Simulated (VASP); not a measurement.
# LaBi: does spin-orbit coupling change the cell?

Does spin-orbit coupling change the relaxed cell of LaBi? The starting structure is a computed structure from the Materials Project. The first relaxation on each setting starts from this cell expanded by 3 % in volume.

Program: VASP 6.6.1. Level of theory: Kohn-Sham DFT with plane waves and PAW; PBEsol and PBEsol + spin-orbit coupling. Results are calculated unless marked as measured.

## Step 1: Starting point

It takes space group Fm-3m (No. 225, cubic). The conventional cell has a = 6.663 Å, b = 6.663 Å, c = 6.663 Å, α = 90.00°, β = 90.00°, γ = 90.00°. Nearest to Bi lie 6 La at 3.33 Å. La has 6 Bi at 3.33 Å nearest. Farther neighbours are not listed.

## Step 2: Relaxation without spin-orbit coupling

This run starts from the cell of an earlier relaxation, which isn't shown; the restart sets up the plane waves anew.

INCAR reads:

```
SYSTEM = LaBi
PREC = Accurate
ENCUT = 450
EDIFF = 1E-06
NELM = 100
ISMEAR = 1
SIGMA = 0.15
LREAL = .FALSE.
ALGO = Normal
GGA = PS
NBANDS = 19
LASPH = .TRUE.
LORBIT = 11
LWAVE = .FALSE.
LCHARG = .FALSE.
KPAR = 4
IBRION = 2
NSW = 50
ISIF = 3
EDIFFG = -0.006
```

POSCAR reads:

```
LaBi
1.0
    0.0000000000      3.2770292641      3.2770292641
    3.2770292641      0.0000000000      3.2770292641
    3.2770292641      3.2770292641      0.0000000000
Bi La
1 1
Direct
    0.0000000000      0.0000000000      0.0000000000
    0.5000000000      0.5000000000      0.5000000000
```

KPOINTS reads:

```
Automatic mesh
0
Gamma
10 10 10
0 0 0
```

PAW data sets: Bi_d and La (PBE family, release 64).

The run is started by

```bash
$ mpirun -np 4 vasp_std
```

Log:

```text
[banner, memory and clock lines left out]
running    4 mpi-ranks, on    1 nodes
 distrk:  each k-point on    1 cores,    4 groups
 distr:  one band on    1 cores,    1 groups

 POSCAR found type information on POSCAR BiLa
 POSCAR found :  2 types and       2 ions
|                                                                             |
|               ----> ADVICE to this user running VASP <----                  |
|                                                                             |
|     You enforced a specific xc type in the INCAR file but a different       |
|     [... a line on the potential file left out ...]
|     I HOPE YOU KNOW WHAT YOU ARE DOING!                                     |
|                                                                             |

 LDA part: xc-table for (Slater+PW92), standard interpolation
 POSCAR, INCAR and KPOINTS ok, starting setup
 FFT: planning ... GRIDC
 FFT: planning ... GRID_SOFT
 FFT: planning ... GRID
 WAVECAR not read
 entering main loop
       N       E                     dE             d eps       ncg     rms          rms(c)
DAV:   1     0.268737595729E+03    0.26874E+03   -0.10709E+04  1802   0.171E+03
DAV:   2     0.180905380103E+02   -0.25065E+03   -0.24331E+03  2258   0.359E+02
DAV:   3    -0.977179677094E+01   -0.27862E+02   -0.27539E+02  2353   0.162E+02
DAV:   4    -0.117253043314E+02   -0.19535E+01   -0.19500E+01  3374   0.340E+01
DAV:   5    -0.118401007345E+02   -0.11480E+00   -0.11477E+00  2716   0.560E+00    0.285E+00
DAV:   6    -0.118005294653E+02    0.39571E-01   -0.27094E-01  3502   0.323E+00    0.155E+00
DAV:   7    -0.117766374427E+02    0.23892E-01   -0.62845E-02  2932   0.265E+00    0.410E-01
DAV:   8    -0.117776630442E+02   -0.10256E-02   -0.53115E-03  3134   0.532E-01    0.223E-01
DAV:   9    -0.117786115778E+02   -0.94853E-03   -0.31866E-03  2852   0.356E-01    0.573E-02
DAV:  10    -0.117787939578E+02   -0.18238E-03   -0.57783E-04  3270   0.123E-01    0.419E-02
DAV:  11    -0.117788798817E+02   -0.85924E-04   -0.27161E-04  2756   0.739E-02    0.196E-02
DAV:  12    -0.117789047841E+02   -0.24902E-04   -0.18397E-04  3192   0.594E-02    0.528E-03
DAV:  13    -0.117789050863E+02   -0.30219E-06   -0.85584E-06  2900   0.152E-02
   1 F= -.11778905E+02 E0= -.11779018E+02  d E =-.117789E+02
 curvature:   0.00 expect dE= 0.000E+00 dE for cont linesearch  0.000E+00
 trial: gam= 0.00000 g(F)=  0.147E-64 g(S)=  0.169E-05 ort = 0.000E+00 (trialstep = 0.100E+01)
 search vector abs. value=  0.169E-05
 reached required accuracy - stopping structural energy minimisation
```

Elapsed: 14 s, on 4 MPI ranks of Intel Xeon 6975P-C (Granite Rapids), shared host; peak memory 0.86 GiB; 51 s of CPU time.

Lines that name or quote the potential files are left out of all logs, and their timing lines are given in words.

OUTCAR, selected parts (step 2):

```text
ion  position               nearest neighbor table
   1  0.000  0.000  0.000-   2 3.28   2 3.28   2 3.28   2 3.28   2 3.28   2 3.28
   2  0.500  0.500  0.500-   1 3.28   1 3.28   1 3.28   1 3.28   1 3.28   1 3.28

  LATTYP: Found a face centered cubic cell.
 ALAT       =     6.5540585282

 Subroutine GETGRP returns: Found 48 space group operations
 (whereof 48 operations were pure point group operations)

The static configuration has the point symmetry O_h .

 Found     47 irreducible k-points:

   k-points           NKPTS =     47   k-points in BZ     NKDIM =     47   number of bands    NBANDS=     19

   dimension x,y,z NGX =    32 NGY =   32 NGZ =   32
   dimension x,y,z NGXF=    64 NGYF=   64 NGZF=   64

   ENCUT  =  450.0 eV  33.07 Ry    5.75 a.u.   8.02  8.02  8.02*2*pi/ulx,y,z

   NELECT =      26.0000    total number of electrons

 k-points in reciprocal lattice and weights: Automatic mesh
   0.00000000  0.00000000  0.00000000       0.001
   0.10000000  0.00000000  0.00000000       0.008
   0.20000000  0.00000000  0.00000000       0.008
   0.30000000  0.00000000  0.00000000       0.008
   0.40000000  0.00000000  0.00000000       0.008
   0.50000000  0.00000000  0.00000000       0.004
   0.10000000  0.10000000  0.00000000       0.006
   0.20000000  0.10000000  0.00000000       0.024
   0.30000000  0.10000000  0.00000000       0.024
[...]
-0.30000000  0.40000000  0.20000000       0.024
  -0.30000000  0.50000000  0.20000000       0.012

 average (electrostatic) potential at core
       1-102.6198       2 -97.2119

 E-fermi :   6.8791

 k-point     1 :       0.0000    0.0000    0.0000
  band No.  band energies     occupation
    ...
      6     -14.7209      2.00000
      7      -9.4478      2.00000
      8      -9.4478      2.00000
      9      -9.4478      2.00000
     10      -3.6579      2.00000
     11       7.1307     -0.03913
     12       7.1307     -0.03913
     13       7.1307     -0.03913
     14       8.0591     -0.00000
     15       8.0591     -0.00000
    ...

 k-point     2 :       0.1000    0.0000    0.0000
  band No.  band energies     occupation
    ...
      9      -9.4441      2.00000
     10      -3.5626      2.00000
     11       6.4545      2.00047
     12       6.7727      1.92621
     13       6.7727      1.92621
     14       8.0963     -0.00000
     15       8.1781     -0.00000
     16       8.1781     -0.00000
     17       8.8173     -0.00000
     18       8.9529     -0.00000
    ...

 k-point     3 :       0.2000    0.0000    0.0000
  band No.  band energies     occupation
    ...
      9      -9.4345      2.00000
     10      -3.3082      2.00000
     11       5.3641      2.00000
     12       6.1600      2.00000
     13       6.1600      2.00000
     14       8.1180     -0.00000
     15       8.4255     -0.00000
     16       8.4255     -0.00000
     17       8.9593     -0.00000
     18       9.0001     -0.00000
    ...

  Total        0.0048367      0.0048367      0.0048367     -0.0000000     -0.0000000      0.0000000
  in kB        0.1101006      0.1101006      0.1101006     -0.0000000     -0.0000000      0.0000000
  external PRESSURE =       0.1101006 kB  Pullay stress =       0.0000000 kB

  energy-cutoff  :      450.00
  volume of cell :       70.38
      direct lattice vectors                 reciprocal lattice vectors
     0.000000000  3.277029264  3.277029264    -0.152577215  0.152577215  0.152577215
     3.277029264  0.000000000  3.277029264     0.152577215 -0.152577215  0.152577215
     3.277029264  3.277029264  0.000000000     0.152577215  0.152577215 -0.152577215

 POSITION                                       TOTAL-FORCE (eV/Angst)
 -----------------------------------------------------------------------------------
      0.00000      0.00000      0.00000         0.000000      0.000000      0.000000
      3.27703      3.27703      3.27703         0.000000      0.000000     -0.000000
 -----------------------------------------------------------------------------------
    total drift:                                0.000000     -0.000000     -0.000000

  FREE ENERGIE OF THE ION-ELECTRON SYSTEM (eV)
  ---------------------------------------------------
  free  energy   TOTEN  =       -11.7789050863 eV

  energy  without entropy=      -11.7792424148  energy(sigma->0) =      -11.77901753

 reached required accuracy - stopping structural energy minimisation

 total charge
# of ion       s       p       d       f       tot
--------------------------------------------------
    1        1.433   1.728   9.880   0.000  13.041
    2        2.029   5.629   0.703   0.121   8.482
--------------------------------------------------
tot          3.462   7.357  10.584   0.121  21.523

[... 3 further parts left out ...]
```

The PAW data sets were made with PBE, which is usual practice but a small mismatch for other functionals. The run keeps the 48 symmetry operations of its start, so it cannot find a distortion of lower symmetry.

Without spin-orbit coupling the relaxed cell holds 35.192 Å³ an atom, with a = 6.554 Å.

## Step 3: Relaxation with spin-orbit coupling

Against step 2 the input has LNONCOLLINEAR = .TRUE., MAGMOM = 0 0 0 0 0 0, GGA_COMPAT = .FALSE. and LSORBIT = .TRUE. (also changed: NBANDS and LMAXMIX). This run starts from the cell of an earlier relaxation, which isn't shown; the restart sets up the plane waves anew.

Edit INCAR of step 2 so:

```diff
@@ -10,4 +10,9 @@
 GGA = PS
-NBANDS = 19
+LNONCOLLINEAR = .TRUE.
+MAGMOM = 0 0 0 0 0 0
+NBANDS = 38
+GGA_COMPAT = .FALSE.
 LASPH = .TRUE.
+LSORBIT = .TRUE.
+LMAXMIX = 6
 LORBIT = 11
```

POSCAR reads:

```
LaBi
1.0
    0.0000000000      3.2715789038      3.2715789038
    3.2715789038      0.0000000000      3.2715789038
    3.2715789038      3.2715789038      0.0000000000
Bi La
1 1
Direct
    0.0000000000      0.0000000000      0.0000000000
    0.5000000000      0.5000000000      0.5000000000
```

KPOINTS is that of step 2.

The run is started by

```bash
$ mpirun -np 4 vasp_ncl
```

Log:

```text
[banner, memory and clock lines left out]
running    4 mpi-ranks, on    1 nodes
[...]
[... a notice as in an earlier step ...]

 LDA part: xc-table for (Slater+PW92), standard interpolation
 POSCAR, INCAR and KPOINTS ok, starting setup
[...]
entering main loop
       N       E                     dE             d eps       ncg     rms          rms(c)
DAV:   1     0.313747817867E+03    0.31375E+03   -0.97754E+03  3660   0.174E+03
DAV:   2     0.426291549667E+02   -0.27112E+03   -0.25809E+03  4208   0.406E+02
DAV:   3    -0.852186015752E+01   -0.51151E+02   -0.49877E+02  4870   0.215E+02
DAV:   4    -0.124635423113E+02   -0.39417E+01   -0.38689E+01  5964   0.589E+01
[...]
DAV:  13    -0.128582655499E+02   -0.14629E-04   -0.43738E-05  5688   0.372E-02    0.895E-03
DAV:  14    -0.128582694087E+02   -0.38588E-05   -0.32955E-05  6320   0.280E-02    0.415E-03
DAV:  15    -0.128582693513E+02    0.57370E-07   -0.19957E-06  5296   0.100E-02
   1 F= -.12858269E+02 E0= -.12858397E+02  d E =-.128583E+02  mag=     0.0000    -0.0000    -0.0000
[...]
reached required accuracy - stopping structural energy minimisation
```

Elapsed: 80 s, on 4 MPI ranks; peak memory 1.7 GiB; 5.1 min of CPU time.

From OUTCAR (step 3):

```text
  Total       -0.0087279     -0.0087279     -0.0087279     -0.0000000     -0.0000000     -0.0000000
  in kB       -0.1996721     -0.1996721     -0.1996721     -0.0000000     -0.0000000     -0.0000000
  external PRESSURE =      -0.1996721 kB  Pullay stress =       0.0000000 kB

 POSITION                                       TOTAL-FORCE (eV/Angst)
 -----------------------------------------------------------------------------------
      0.00000      0.00000      0.00000        -0.000000      0.000000     -0.000000
      3.27158      3.27158      3.27158         0.000000     -0.000000      0.000000
 -----------------------------------------------------------------------------------
    total drift:                               -0.000000     -0.000000     -0.000000

  FREE ENERGIE OF THE ION-ELECTRON SYSTEM (eV)
  ---------------------------------------------------
  free  energy   TOTEN  =       -12.8582693513 eV

  energy  without entropy=      -12.8586514679  energy(sigma->0) =      -12.85839672

 magnetization (x)
# of ion       s       p       d       f       tot
--------------------------------------------------
    1        0.000   0.000   0.000   0.000   0.000
    2        0.000   0.000  -0.000  -0.000   0.000
--------------------------------------------------
tot          0.000   0.000  -0.000  -0.000   0.000

 magnetization (y)
# of ion       s       p       d       f       tot
--------------------------------------------------
    1       -0.000   0.000  -0.000   0.000  -0.000
    2       -0.000  -0.000  -0.000   0.000  -0.000
--------------------------------------------------
tot         -0.000  -0.000  -0.000   0.000  -0.000

 magnetization (z)
# of ion       s       p       d       f       tot
--------------------------------------------------
    1       -0.000  -0.000   0.000   0.000  -0.000
    2        0.000  -0.000  -0.000   0.000  -0.000
--------------------------------------------------
tot         -0.000  -0.000  -0.000   0.000  -0.000

[... 1 part as in an earlier step ...]

[... 3 further parts left out ...]
[key lines of the parts left out:]
E-fermi :   7.1343
```

With spin-orbit coupling the relaxed cell holds 35.016 Å³ an atom, with a = 6.543 Å.

## Step 4: Comparison

```csv
run,volume (Å³/atom),a (Å),pressure left (GPa),core minutes
without spin-orbit coupling,35.192,6.5541,0.011,4.65
with spin-orbit coupling,35.016,6.5432,-0.02,24.9
```

Core minutes are wall time times ranks, summed over the relaxations behind a row (those for a bulk modulus apart), on shared hosts.

## Step 5: Results

| Property | Result |
| --- | --- |
| volume without spin-orbit coupling | 35.192 Å³/atom |
| volume with spin-orbit coupling | 35.016 Å³/atom |

**Reading.** The run with spin-orbit coupling gives a volume -0.50 % from the one without. The relaxations stop with 0.011 and -0.020 GPa left; at a bulk modulus of 50 GPa, to name a scale, that difference alone shifts the volume by 0.06 %. The k mesh isn't tested here. GGA_COMPAT also differs between the two. Further runs on this material are not shown.

[Lines on the potential files, build, host, timing and source positions are cut from VASP's logs without a mark.]

[Logs are printed without paths, hosts, clocks, repeated set-up lines and the standing remarks that a program may print on its own settings, such as how far it seeks lower states.]

[Hosts, paths, dates, database ids (printed as entryN), source tags and the programs' standing remarks are cut or masked in the printed files.]
